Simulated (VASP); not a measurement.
# Hf7CoO15 (a cell with a defect) in VASP: notebook, part 2 of 2

VASP 6.6.1. Earlier steps stand in the parts before.

## 3. Single point, PBE, collinear spin, ferromagnetic start

File INCAR:

```
SYSTEM = Hf7CoO15
PREC = Accurate
ENCUT = 520
EDIFF = 1E-6
ISMEAR = -1
SIGMA = 0.01
LREAL = .False.
LASPH = .True.
NELM = 200
ALGO = Normal
ISIF = 2
LWAVE = .False.
LCHARG = .False.
ISPIN = 2
MAGMOM = 0 0 0 0 0 0 0 0.91 0 0.04 -0.01 0 0 0 0 0.01 0 0.03 0 -0.02 0 0 0
LORBIT = 11
NUPDOWN = 1.0
LMAXMIX = 4
GGA = PE
NBANDS = 106
GGA_COMPAT = .False.
```

File KPOINTS:

```
regular mesh
0
Gamma
  1 1 1
  0 0 0
```

File POSCAR:

```
Hf7CoO15
1.0
    0.0000000000      5.0697034780      5.1017273329
    5.2943205230      0.0000000000      5.1017273329
    5.2943205230      5.0697034780      0.0000000000
Hf Co O
7 1 15
Direct
    0.2367572849     -0.0031406987      0.0295049349
    0.2658223748      0.4746996365      0.9912541822
    0.7750198301      0.9764818672      0.4939279181
    0.2200408624      0.0238814986      0.5035734372
    0.7272784161      0.5026830434     -0.0052385423
    0.2546751928      0.4851116696      0.4731150366
    0.7601535567      1.0106499405      0.9511466655
    0.6541646565      0.5441490948      0.6149605008
    0.0309121955      0.3481652455      0.0427607861
    0.5483413438      0.8530825122      0.5050873622
    0.3995975078      0.4800145490      0.6596421456
    0.9078579115      0.9856459752      0.1525442414
    0.1664548334      0.3544345301      0.3355107333
    0.6448216049      0.8499169114      0.8674198597
    0.3533587610      0.6510148975      0.1129540942
    0.8489520913      0.1508602321      0.6125817617
    0.1252422064      0.8551468689      0.4119985174
    0.6247240788      0.3425881354      0.9209085117
    0.4112477080      0.0640362061      0.1352817788
    0.8935642962      0.5771370025      0.6379417200
    0.2375062938      0.1532039534      0.7096311286
    0.0809485376      0.7915101320      0.8579133506
    0.5969589060      0.2962709244      0.3360852423
```

Potentials or basis: VASP PAW PBE potentials, release 64 (Hf_pv, Co, O).

Run with:

```sh
> cat potpaw_PBE.64/Hf_pv/POTCAR potpaw_PBE.64/Co/POTCAR potpaw_PBE.64/O/POTCAR > POTCAR
> mpirun -np 1 vasp_gam > vasp.out
```

OUTCAR:

```text
SYSTEM = Hf7CoO15
   PREC = Accurate
   ENCUT = 520
   EDIFF = 1E-6
   ISMEAR = -1
   LREAL = .False.
   LASPH = .True.
   NELM = 200
   ISIF = 2
   ISPIN = 2
   LORBIT = 11
   NUPDOWN = 1.0
   GGA = PE

 ion  position               nearest neighbor table
   1  0.237  0.997  0.030-  21 2.00  15 2.08  19 2.09  12 2.11  17 2.28   9 2.29  14 2.45   3 3.40
                             6 3.46   2 3.48   4 3.52   7 3.57   5 3.63   7 3.69   5 3.72   6 3.78
   2  0.266  0.475  0.991-  22 2.00  13 2.05   9 2.10  11 2.12  18 2.15  15 2.33  19 2.44   8 2.85
                             5 3.44   1 3.48   4 3.48   7 3.53   6 3.53   4 3.74   5 3.76   6 3.80
   3  0.775  0.976  0.494-  23 2.04  17 2.09  12 2.18  10 2.18  14 2.22  16 2.23  20 2.38   8 3.27
                             1 3.40   4 3.42   7 3.44   5 3.52   6 3.57   5 3.70   6 3.77   4 3.80
   4  0.220  0.024  0.504-  13 2.00  10 2.06  17 2.14  16 2.21  21 2.24  22 2.28  19 2.28   7 3.33
                             8 3.39   6 3.41   3 3.42   2 3.48   1 3.52   2 3.74   3 3.80   1 3.81
   5  0.727  0.503  0.995-   9 2.02  18 2.03  14 2.08  23 2.15  20 2.16  15 2.24   8 2.92   2 3.44
                             6 3.49   3 3.52   1 3.63   7 3.68   7 3.70   3 3.70   1 3.72   2 3.76
   6  0.255  0.485  0.473-  11 2.06  13 2.14  15 2.15  21 2.16  23 2.16  20 2.17  17 2.26   4 3.41
                             1 3.46   5 3.49   2 3.53   3 3.57   3 3.77   1 3.78   2 3.80   5 3.86
   7  0.760  0.011  0.951-  16 2.02  18 2.06  22 2.08  12 2.10  19 2.13  14 2.16   8 3.30   4 3.33
                             3 3.44   2 3.53   1 3.57   5 3.68   1 3.69   5 3.70   2 3.82
   8  0.654  0.544  0.615-  10 1.84  18 1.91  11 1.95  20 1.95  16 2.52   2 2.85   5 2.92   3 3.27
                             7 3.30   4 3.39
   9  0.031  0.348  0.043-   5 2.02   2 2.10   1 2.29
  10  0.548  0.853  0.505-   8 1.84   4 2.06   3 2.18
  11  0.400  0.480  0.660-   8 1.95   6 2.06   2 2.12
  12  0.908  0.986  0.153-   7 2.10   1 2.11   3 2.18
  13  0.166  0.354  0.336-   4 2.00   2 2.05   6 2.14
  14  0.645  0.850  0.867-   5 2.08   7 2.16   3 2.22   1 2.45
  15  0.353  0.651  0.113-   1 2.08   6 2.15   5 2.24   2 2.33
  16  0.849  0.151  0.613-   7 2.02   4 2.21   3 2.23   8 2.52
  17  0.125  0.855  0.412-   3 2.09   4 2.14   6 2.26   1 2.28
  18  0.625  0.343  0.921-   8 1.91   5 2.03   7 2.06   2 2.15
  19  0.411  0.064  0.135-   1 2.09   7 2.13   4 2.28   2 2.44
  20  0.894  0.577  0.638-   8 1.95   5 2.16   6 2.17   3 2.38
  21  0.238  0.153  0.710-   1 2.00   6 2.16   4 2.24
  22  0.081  0.792  0.858-   2 2.00   7 2.08   4 2.28
  23  0.597  0.296  0.336-   3 2.04   5 2.15   6 2.16

[... 429 lines left out ...]

  FORCE on cell =-STRESS in cart. coord.  units (eV):
  Direction    XX          YY          ZZ          XY          YZ          ZX
  --------------------------------------------------------------------------------------
  -------------------------------------------------------------------------------------
  Total        0.0438943     -1.9317639      1.5889479     -0.9680214     -1.1820144      1.2251064
  in kB        0.2567905    -11.3012008      9.2956597     -5.6631168     -6.9150179      7.1671151
  external PRESSURE =      -0.5829169 kB  Pullay stress =       0.0000000 kB

 VOLUME and BASIS-vectors are now :
 -----------------------------------------------------------------------------
  energy-cutoff  :      520.00
  volume of cell :      273.87
      direct lattice vectors                 reciprocal lattice vectors
     0.000000000  5.069703478  5.101727333    -0.094440825  0.098625098  0.098006022
     5.294320523  0.000000000  5.101727333     0.094440825 -0.098625098  0.098006022
     5.294320523  5.069703478  0.000000000     0.094440825  0.098625098 -0.098006022

 POSITION                                       TOTAL-FORCE (eV/Angst)
 -----------------------------------------------------------------------------------
      5.43390      1.34987      6.29358        -0.028986      0.036946      0.312498
      7.76123      6.37301      3.77794         0.043025     -0.054570      0.025432
      7.78482      6.43319      8.93568         0.021258     -0.039588      0.312850
      2.79252      3.66851      1.24443        -0.099048     -0.395726      0.312117
      7.92795      8.73023      6.27493        -0.237323     -0.254950     -0.065811
      5.07316      3.68968      3.77419         0.130565     -0.256322      0.248327
[... 15 lines left out ...]
      8.73258      4.75975      4.45105        -0.029895      0.069528     -0.050348
      3.34790      4.73026      4.55702        -0.091203      0.022160     -0.044442
 -----------------------------------------------------------------------------------
    total drift:                               -0.000759     -0.000681     -0.000570

  FREE ENERGIE OF THE ION-ELECTRON SYSTEM (eV)
  ---------------------------------------------------
  free  energy   TOTEN  =      -222.9818618946 eV

  energy  without entropy=     -222.9818618946  energy(sigma->0) =     -222.98186189

 total charge

# of ion       s       p       d       tot
------------------------------------------
    1        0.315   6.608   1.448   8.371
    2        0.319   6.623   1.502   8.445
    3        0.298   6.563   1.393   8.255
    4        0.306   6.594   1.424   8.324
    5        0.325   6.608   1.511   8.445
    6        0.297   6.596   1.400   8.292
[... 15 lines left out ...]
   22        1.561   3.538   0.000   5.099
   23        1.558   3.535   0.000   5.093
--------------------------------------------------
tot         25.953  99.700  17.524 143.176

 magnetization (x)

# of ion       s       p       d       tot
------------------------------------------
    1       -0.000  -0.000  -0.000  -0.000
    2       -0.000  -0.001  -0.005  -0.006
    3       -0.000   0.000   0.008   0.008
    4        0.000   0.000   0.007   0.007
    5       -0.000  -0.000  -0.002  -0.002
    6       -0.001  -0.001  -0.004  -0.006
[... 15 lines left out ...]
   22       -0.000   0.001   0.000   0.001
   23       -0.000  -0.002   0.000  -0.002
--------------------------------------------------
tot          0.007   0.055   0.898   0.960
```

It took 6.8 min on 1 thread of Intel Xeon (Emerald Rapids), shared host; peak memory 0.53 GiB.

Results:

* Free energy: -222.9819 eV
* Pressure: -0.1 GPa
* Largest force: 0.573 eV/Å
* Net moment: 1.00 μB per cell
* Site moments: Hf -0.00, -0.01, +0.01 (each value once); Co +0.91; O -0.00, +0.03, -0.01, +0.00, +0.01, -0.02 (each value once) μB
* Valence electrons inside the program's atomic spheres: Hf 8.37, 8.45, 8.26, 8.32, 8.29, 8.48 (each value once); Co 8.19; O 5.08, 5.06, 5.09, 5.13, 5.11, 5.15, 5.10 (each value once)

Forces in eV/Å, atoms in the order of the input:
```
Hf  -0.029  0.037  0.312
Hf   0.043 -0.055  0.025
Hf   0.021 -0.040  0.313
Hf  -0.099 -0.396  0.312
Hf  -0.237 -0.255 -0.066
Hf   0.131 -0.256  0.248
Hf   0.000 -0.353  0.452
Co   0.090 -0.014  0.058
O    0.223 -0.080  0.139
O    0.241 -0.010 -0.067
O   -0.133  0.105 -0.237
O    0.038  0.037 -0.169
O   -0.365  0.386 -0.141
O   -0.027  0.310 -0.046
O    0.051  0.016 -0.010
O   -0.008  0.201 -0.309
O    0.012  0.049 -0.257
O    0.100  0.163 -0.073
O   -0.061 -0.089 -0.147
O    0.075  0.096 -0.010
O    0.055  0.057 -0.233
O   -0.030  0.070 -0.050
O   -0.091  0.022 -0.044
```

Caveat: the k points lie up to 1.06 Å⁻¹ apart, too coarse for converged energies, forces and pressures; the total moment is fixed, so each spin has its own Fermi level and the state may be an excited one.
